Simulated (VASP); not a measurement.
# K2Pt (Fm-3m) in VASP: notebook

Runs on K2Pt. Level: PBEsol. Tasks: single point.

Everything below comes from runs of VASP 6.6.1. Logs are shortened: lines on timing, memory, paths and dates and some standing lists are left out, and cuts for length are marked.

## (1) The cell of the first run

The structure is cubic, space group Fm-3m (No. 225). Conventional cell: a = 7.563 Å, b = 7.563 Å, c = 7.563 Å, α = 90.00°, β = 90.00°, γ = 90.00°. Within 4.3 Å of K (site symmetry -43m) lie 4 Pt at 3.27 Å and 6 K at 3.78 Å. Pt (site symmetry m-3m) has 8 K at 3.27 Å within 4.3 Å.

## (2) Single point, PBEsol

Contents of INCAR:

```
SYSTEM = K2Pt
PREC     = Accurate       ! precision mode
ENCUT    = 520            ! plane-wave cutoff, eV
EDIFF    = 1E-6           ! SCF threshold, eV
ISMEAR   = 0              ! smearing method
SIGMA    = 0.05           ! smearing width, eV
LREAL    = .False.        ! projectors in reciprocal space
LASPH    = .True.         ! aspherical terms in the spheres
NELM     = 60             ! most SCF steps
ALGO     = Normal         ! electronic algorithm
ISIF     = 2              ! what is computed and relaxed
LWAVE    = .False.        ! write WAVECAR
LCHARG   = .False.        ! write CHGCAR
GGA      = PS             ! functional
NBANDS   = 21             ! bands
```

Contents of KPOINTS:

```
regular mesh
0
Gamma
  8 8 8
  0 0 0
```

Contents of POSCAR:

```
K2Pt
1.0
    0.0000000000      3.7814632783      3.7814632783
    3.7814632783      0.0000000000      3.7814632783
    3.7814632783      3.7814632783      0.0000000000
K Pt
2 1
Direct
    0.7500000000      0.7500000000      0.7500000000
    0.2500000000      0.2500000000      0.2500000000
    0.0000000000      0.0000000000      0.0000000000
```

Potentials or basis: VASP PAW PBE potentials, release 64 (K_sv, Pt).

Command:

```
$ cat potpaw_PBE.64/K_sv/POTCAR potpaw_PBE.64/Pt/POTCAR > POTCAR
$ mpirun -np 1 vasp_std > vasp.out
```

OUTCAR:

```text
SYSTEM = K2Pt
   PREC = Accurate
   ENCUT = 520
   EDIFF = 1E-6
   ISMEAR = 0
   LREAL = .False.
   LASPH = .True.
   NELM = 60
   ISIF = 2
   GGA = PS

 ion  position               nearest neighbor table
   1  0.750  0.750  0.750-   3 3.27   3 3.27   3 3.27   3 3.27   2 3.78   2 3.78   2 3.78   2 3.78
                             2 3.78   2 3.78
   2  0.250  0.250  0.250-   3 3.27   3 3.27   3 3.27   3 3.27   1 3.78   1 3.78   1 3.78   1 3.78
                             1 3.78   1 3.78
   3  0.000  0.000  0.000-   1 3.27   1 3.27   1 3.27   2 3.27   2 3.27   2 3.27   2 3.27   1 3.27

  LATTYP: Found a face centered cubic cell.
 ALAT       =     7.5629265566

  Lattice vectors:

 A1 = (   0.0000000000,   3.7814632783,   3.7814632783)
 A2 = (   3.7814632783,   0.0000000000,   3.7814632783)
 A3 = (   3.7814632783,   3.7814632783,   0.0000000000)

Analysis of symmetry for initial positions (statically):
=====================================================================
 Subroutine PRICEL returns:
 Original cell was already a primitive cell.

 Routine SETGRP: Setting up the symmetry group for a
 face centered cubic supercell.

 Subroutine GETGRP returns: Found 48 space group operations
 (whereof 48 operations were pure point group operations)
 out of a pool of 48 trial point group operations.

The static configuration has the point symmetry O_h .

Analysis of symmetry for dynamics (positions and initial velocities):
=====================================================================
 Subroutine PRICEL returns:
 Original cell was already a primitive cell.

 Routine SETGRP: Setting up the symmetry group for a
 face centered cubic supercell.

 Subroutine GETGRP returns: Found 48 space group operations
 (whereof 48 operations were pure point group operations)
 out of a pool of 48 trial point group operations.

The dynamic configuration has the point symmetry O_h .

 Subroutine INISYM returns: Found 48 space group operations
 (whereof 48 operations are pure point group operations),
 and found     1 'primitive' translations

----------------------------------------------------------------------------------------

                                     Primitive cell

  volume of cell :     108.1458

  direct lattice vectors                    reciprocal lattice vectors
     0.000000000  3.781463278  3.781463278    -0.132223947  0.132223947  0.132223947
     3.781463278  0.000000000  3.781463278     0.132223947 -0.132223947  0.132223947
     3.781463278  3.781463278  0.000000000     0.132223947  0.132223947 -0.132223947

  length of vectors
     5.347796654  5.347796654  5.347796654     0.229018594  0.229018594  0.229018594

  position of ions in fractional coordinates (direct lattice)
     0.750000000  0.750000000  0.750000000
     0.250000000  0.250000000  0.250000000
     0.000000000  0.000000000  0.000000000

  ion indices of the primitive-cell ions
   primitive index   ion index
                 1           1
                 2           2
                 3           3

----------------------------------------------------------------------------------------

 KPOINTS: regular mesh

Automatic generation of k-mesh.
 Grid dimensions read from file:
 generate k-points for:    8    8    8

 Generating k-lattice:

  Cartesian coordinates                     Fractional coordinates (reciprocal lattice)
    -0.016527993  0.016527993  0.016527993     0.125000000  0.000000000  0.000000000
     0.016527993 -0.016527993  0.016527993     0.000000000  0.125000000  0.000000000
     0.016527993  0.016527993 -0.016527993     0.000000000  0.000000000  0.125000000

  Length of vectors
     0.028627324  0.028627324  0.028627324

  Shift w.r.t. Gamma in fractional coordinates (k-lattice)
     0.000000000  0.000000000  0.000000000

 Subroutine IBZKPT returns following result:
 ===========================================

 Found     29 irreducible k-points:

 Following reciprocal coordinates:
            Coordinates               Weight
  0.000000  0.000000  0.000000      1.000000
  0.125000  0.000000  0.000000      8.000000
  0.250000  0.000000  0.000000      8.000000
  0.375000  0.000000  0.000000      8.000000
  0.500000  0.000000  0.000000      4.000000
  0.125000  0.125000  0.000000      6.000000
[... 16 lines left out ...]
  0.500000  0.250000  0.125000     48.000000
 -0.375000  0.250000  0.125000     24.000000
 [... further k-points ...]
   k-points           NKPTS =     29   k-points in BZ     NKDIM =     29   number of bands    NBANDS=     21
   number of dos      NEDOS =    301   number of ions     NIONS =      3
   total plane-waves  NPLWV =  64000
   dimension x,y,z NGX =    40 NGY =   40 NGZ =   40
   dimension x,y,z NGXF=    80 NGYF=   80 NGZF=   80
   ions per type =               2   1
   NGX,Y,Z   is equivalent  to a cutoff of  12.43, 12.43, 12.43 a.u.
   NGXF,Y,Z  is equivalent  to a cutoff of  24.87, 24.87, 24.87 a.u.
 SYSTEM =  K2Pt
   PREC   = accura    normal or accurate (medium, high low for compatibility)
   ISTART =      0    job   : 0-new  1-cont  2-samecut
   ICHARG =      2    charge: 1-file 2-atom 10-const
   ISPIN  =      1    spin polarized calculation?
   LNONCOLLINEAR =      F non collinear calculations
   LSORBIT =      F    spin-orbit coupling
   LASPH  =      T    aspherical Exc in radial PAW
   ENCUT  =  520.0 eV  38.22 Ry    6.18 a.u.   9.94  9.94  9.94*2*pi/ulx,y,z
   NELM   =     60;   NELMIN=  2; NELMDL= -5     # of ELM steps
   EDIFF  = 0.1E-05   stopping-criterion for ELM
   LREAL  =      F    real-space projection
   EDIFFG = 0.1E-04   stopping-criterion for IOM
   NSW    =      0    number of steps for IOM
   IBRION =     -1    ionic relax: 0-MD 1-quasi-New 2-CG
   NFREE  =      0    steps in history (QN), initial steepest desc. (CG)
   ISIF   =      2    stress and relaxation
   ISYM   =      2    0-nonsym 1-usesym 2-fastsym
   POTIM  = 0.5000    time-step for ionic-motion
   TEBEG  =    0.0;   TEEND  =   0.0 temperature during run
   PSTRESS=    0.0 pullay stress
   NELECT =      28.0000    total number of electrons
   NUPDOWN=      -1.0000    fix difference up-down
   EMIN   =  10.00;   EMAX   =-10.00  energy-range for DOS
   EFERMI =   0.00;   METHOD = LEGACY
   ISMEAR =     0;   SIGMA  =   0.05  broadening in eV -4-tet -1-fermi 0-gaus
   EFERMI_NEDOS =   21; number of points for ismear=-14 and -15
   IALGO  =     38    algorithm
   IMIX   =      4    mixing-type and parameters
     AMIX     =   0.40;   BMIX     =  1.00
     AMIX_MAG =   1.60;   BMIX_MAG =  1.00
  volume/ion in A,a.u.               =      36.05       243.27
  Fermi-wavevector in a.u.,A,eV,Ry     =   1.043416  1.971771 14.812902  1.088718
  Thomas-Fermi vector in A             =   2.178125
   LORBIT       =      0    0 simple, 1 ext, 2 COOP (PROOUT), +10 PAW based schemes
   GGA     = PS    functional components
   LHFCALC =     F    Hartree Fock is set to
   AEXX    =    0.0000 exact exchange contribution
   IVDW    =     0    specifies the selected vdW correction
   LEPSILON=     F    determine dielectric tensor
   LRPA    =     F    only Hartree local field effects (RPA)
 non-spin polarized calculation
 Gauss-broadening in eV      SIGMA  =   0.05
  energy-cutoff  :      520.00
  volume of cell :      108.15
 maximum number of plane-waves:      2936
   NGX = 19   NGY = 19   NGZ = 19

 number of electron      28.0000005 magnetization

 Free energy of the ion-electron system (eV)
  ---------------------------------------------------
  ext. energy  EPLUGINS =         0.00000000
  ---------------------------------------------------
  free energy    TOTEN  =        -8.77092402 eV

  energy without entropy =       -8.77092402  energy(sigma->0) =       -8.77092402

 E-fermi :   0.4861     XC(G=0):  -7.7565

 val. band max:        0.2663241047   @ k =   0.5000   0.5000   0.0000
 cond. band min:       1.5988008217   @ k =   0.5000   0.0000   0.0000
 fundamental gap:      1.3324767171
 Fermi energy:         0.4861192062

 k-point     1 :       0.0000    0.0000    0.0000
  band No.  band energies     occupation
      1     -29.3226      2.00000
      2     -29.2552      2.00000
      3     -12.9946      2.00000
      4     -12.9946      2.00000
      5     -12.9946      2.00000
      6     -12.7699      2.00000
[... 13 lines left out ...]
     20       6.1594      0.00000
     21       9.3002      0.00000

 k-point     2 :       0.1250    0.0000    0.0000
  band No.  band energies     occupation
      1     -29.3199      2.00000
      2     -29.2577      2.00000
      3     -12.9876      2.00000
      4     -12.9866      2.00000
      5     -12.9866      2.00000
      6     -12.7843      2.00000
[... 13 lines left out ...]
     20       6.4250      0.00000
     21       8.6378      0.00000

 k-point     3 :       0.2500    0.0000    0.0000
  band No.  band energies     occupation
      1     -29.3123      2.00000
      2     -29.2648      2.00000
      3     -12.9687      2.00000
      4     -12.9638      2.00000
      5     -12.9638      2.00000
      6     -12.8209      2.00000
[... 13 lines left out ...]
     20       7.2186      0.00000
     21       7.5607      0.00000

 k-point     4 :       0.3750    0.0000    0.0000
  band No.  band energies     occupation
      1     -29.3012      2.00000
      2     -29.2755      2.00000
      3     -12.9418      2.00000
      4     -12.9289      2.00000
      5     -12.9289      2.00000
      6     -12.8651      2.00000
[... 13 lines left out ...]
     20       6.6271      0.00000
     21       7.1838      0.00000

 k-point     5 :       0.5000    0.0000    0.0000
  band No.  band energies     occupation
      1     -29.2885      2.00000
      2     -29.2880      2.00000
      3     -12.9158      2.00000
      4     -12.8982      2.00000
      5     -12.8892      2.00000
      6     -12.8892      2.00000
[... 13 lines left out ...]
     20       6.3647      0.00000
     21       7.0237      0.00000

 k-point     6 :       0.1250    0.1250    0.0000
  band No.  band energies     occupation
      1     -29.3192      2.00000
      2     -29.2584      2.00000
      3     -12.9997      2.00000
      4     -12.9997      2.00000
      5     -12.9548      2.00000
      6     -12.8194      2.00000
[... 13 lines left out ...]
     20       6.6767      0.00000
     21       8.3989      0.00000

 k-point     7 :       0.2500    0.1250    0.0000
  band No.  band energies     occupation
      1     -29.3136      2.00000
      2     -29.2636      2.00000
      3     -12.9973      2.00000
      4     -12.9959      2.00000
      5     -12.9128      2.00000
      6     -12.8709      2.00000
[... 13 lines left out ...]
     20       7.5359      0.00000
     21       7.8564      0.00000
[... 291 lines left out ...]
      1     -29.2924      2.00000
      2     -29.2835      2.00000
      3     -13.0772      2.00000
      4     -13.0026      2.00000
      5     -12.9921      2.00000
      6     -12.7853      2.00000
[... 13 lines left out ...]
     20       6.6869      0.00000
     21       6.9512      0.00000

 k-point    21 :       0.5000    0.5000    0.0000
  band No.  band energies     occupation
      1     -29.2988      2.00000
      2     -29.2770      2.00000
      3     -13.0949      2.00000
      4     -13.0291      2.00000
      5     -13.0291      2.00000
      6     -12.7461      2.00000
[... 13 lines left out ...]
     20       6.1172      0.00000
     21       7.3813      0.00000

 k-point    22 :       0.3750    0.2500    0.1250
  band No.  band energies     occupation
      1     -29.3074      2.00000
      2     -29.2693      2.00000
      3     -13.0194      2.00000
      4     -12.9719      2.00000
      5     -12.9299      2.00000
      6     -12.8619      2.00000
[... 13 lines left out ...]
     20       7.3252      0.00000
     21       7.4394      0.00000

 k-point    23 :       0.5000    0.2500    0.1250
  band No.  band energies     occupation
      1     -29.2984      2.00000
      2     -29.2779      2.00000
      3     -13.0260      2.00000
      4     -12.9795      2.00000
      5     -12.9352      2.00000
      6     -12.8453      2.00000
[... 13 lines left out ...]
     20       7.0432      0.00000
     21       7.0877      0.00000

 k-point    24 :      -0.3750    0.2500    0.1250
  band No.  band energies     occupation
      1     -29.2882      2.00000
      2     -29.2880      2.00000
      3     -13.0193      2.00000
      4     -13.0063      2.00000
      5     -12.8934      2.00000
      6     -12.8893      2.00000
[... 13 lines left out ...]
     20       6.8722      0.00000
     21       7.0147      0.00000

 [... further k-points ...]
[... 5 lines left out ...]
  --------------------------------------------------------------------------------------
  -------------------------------------------------------------------------------------
  Total       -0.3435906     -0.3435906     -0.3435906      0.0000000      0.0000000      0.0000000
  in kB       -5.0902865     -5.0902865     -5.0902865      0.0000000      0.0000000      0.0000000
  external PRESSURE =      -5.0902865 kB  Pullay stress =       0.0000000 kB

 VOLUME and BASIS-vectors are now :
 -----------------------------------------------------------------------------
  energy-cutoff  :      520.00
  volume of cell :      108.15
      direct lattice vectors                 reciprocal lattice vectors
     0.000000000  3.781463278  3.781463278    -0.132223947  0.132223947  0.132223947
     3.781463278  0.000000000  3.781463278     0.132223947 -0.132223947  0.132223947
     3.781463278  3.781463278  0.000000000     0.132223947  0.132223947 -0.132223947

 POSITION                                       TOTAL-FORCE (eV/Angst)
 -----------------------------------------------------------------------------------
      5.67219      5.67219      5.67219        -0.000000     -0.000000      0.000000
      1.89073      1.89073      1.89073         0.000000     -0.000000     -0.000000
      0.00000      0.00000      0.00000        -0.000000      0.000000     -0.000000
 -----------------------------------------------------------------------------------
    total drift:                               -0.000000     -0.000000      0.000000

  FREE ENERGIE OF THE ION-ELECTRON SYSTEM (eV)
  ---------------------------------------------------
  free  energy   TOTEN  =        -8.7709240175 eV

  energy  without entropy=       -8.7709240175  energy(sigma->0) =       -8.77092402
```

Run time: 40 s. Hardware: 1 thread of Intel Xeon Platinum 8488C (Sapphire Rapids), shared host; peak memory 0.26 GiB.

Results:

```
Free energy            : -8.7709 eV
Pressure               : -0.5 GPa
Band gap on the k mesh : 1.33 eV, indirect (least direct gap 1.40 eV)
```

Levels at points of the mesh, in eV from the valence-band top:
```csv
k point,band 12,band 13,band 14,band 15,band 16,band 17
"(0.00, 0.00, 0.00)",-0.06,-0.06,-0.06,3.50,3.50,3.50
"(0.50, 0.00, 0.00)",-0.14,-0.07,-0.07,1.33,4.15,4.15
"(0.50, 0.50, 0.00)",-0.06,-0.06,0.00,1.57,3.74,4.15
```

Caveat: the PAW data sets were made with another functional, which shifts forces and pressure a little; spin-orbit coupling is left out, which moves the levels of the heavy elements. A k mesh can miss the band edges.

## (3) Single point, PBEsol, non-collinear spin, zero start, spin-orbit coupling (volume scaled by 0.96)

Contents of INCAR:

```
SYSTEM = K2Pt
  PREC = Accurate
  ENCUT = 520
  EDIFF = 1E-6
  ISMEAR = 0
  SIGMA = 0.05
  LREAL = .False.
  LASPH = .True.
  NELM = 150
  ALGO = Normal
  ISIF = 2
  LWAVE = .False.
  LCHARG = .False.
  LNONCOLLINEAR = .True.
  MAGMOM = 0 0 0 0 0 0 0 0 0
  LORBIT = 11
  LSORBIT = .True.
  GGA_COMPAT = .False.
  LORBMOM = .True.
  LMAXMIX = 4
  GGA = PS
  NBANDS = 41
```

Contents of KPOINTS:

```
regular mesh
0
Gamma
  4 4 4
  0 0 0
```

Contents of POSCAR:

```
K2Pt
1.0
    0.0000000000      3.7303561582      3.7303561582
    3.7303561582      0.0000000000      3.7303561582
    3.7303561582      3.7303561582      0.0000000000
K Pt
2 1
Direct
    0.7500000000      0.7500000000      0.7500000000
    0.2500000000      0.2500000000      0.2500000000
    0.0000000000      0.0000000000      0.0000000000
```

Potentials or basis: VASP PAW PBE potentials, release 64 (K_sv, Pt).

Command:

```
$ cat potpaw_PBE.64/K_sv/POTCAR potpaw_PBE.64/Pt/POTCAR > POTCAR
$ mpirun -np 1 vasp_ncl > vasp.out
```

It took 70 s on 1 thread of Intel Xeon Platinum 8488C (Sapphire Rapids), shared host; peak memory 0.5 GiB.

It converged, with:

```yaml
Free_energy: -8.9858 eV
Pressure: 0.2 GPa
Net_moment: 0.00 μB per cell
Valence_electrons_inside_the_program's_atomic_spheres: K 7.57; Pt 9.20
```

Moments on the atoms (μB; x, y, z):
```
K   0.00 0.00 0.00
K   0.00 0.00 0.00
Pt  0.00 0.00 0.00
```

Caveat: the k points lie up to 0.36 Å⁻¹ apart; the PAW data sets were made with another functional, which shifts forces and pressure a little.

## (4) Single point, PBEsol, non-collinear spin, zero start, spin-orbit coupling

Changes to INCAR since step 3:

```diff
@@ -13,3 +13,2 @@
   LCHARG = .False.
-  LNONCOLLINEAR = .True.
   MAGMOM = 0 0 0 0 0 0 0 0 0
```

KPOINTS is that of step 3.

Contents of POSCAR:

```
K2Pt
1.0
    0.0000000000      3.7814632783      3.7814632783
    3.7814632783      0.0000000000      3.7814632783
    3.7814632783      3.7814632783      0.0000000000
K Pt
2 1
Direct
    0.7500000000      0.7500000000      0.7500000000
    0.2500000000      0.2500000000      0.2500000000
    0.0000000000      0.0000000000      0.0000000000
```

Command:

```
$ cat potpaw_PBE.64/K_sv/POTCAR potpaw_PBE.64/Pt/POTCAR > POTCAR
$ mpirun -np 1 vasp_ncl > vasp.out
```

It took 71 s on 1 thread of Intel Xeon Platinum 8488C (Sapphire Rapids), shared host; peak memory 0.5 GiB.

It converged, with:

| Property | Result |
| --- | --- |
| Free energy | -8.9830 eV |
| Pressure | -0.5 GPa |
| Net moment | 0.00 μB per cell |
| Valence electrons inside the program's atomic spheres | K 7.57; Pt 9.18 |

Moments on the atoms (μB; x, y, z):
```
K   0.00 0.00 0.00
K   0.00 0.00 0.00
Pt  0.00 0.00 0.00
```

Caveat: the PAW data sets were made with another functional, which shifts forces and pressure a little.

[end of part 1 of 2]
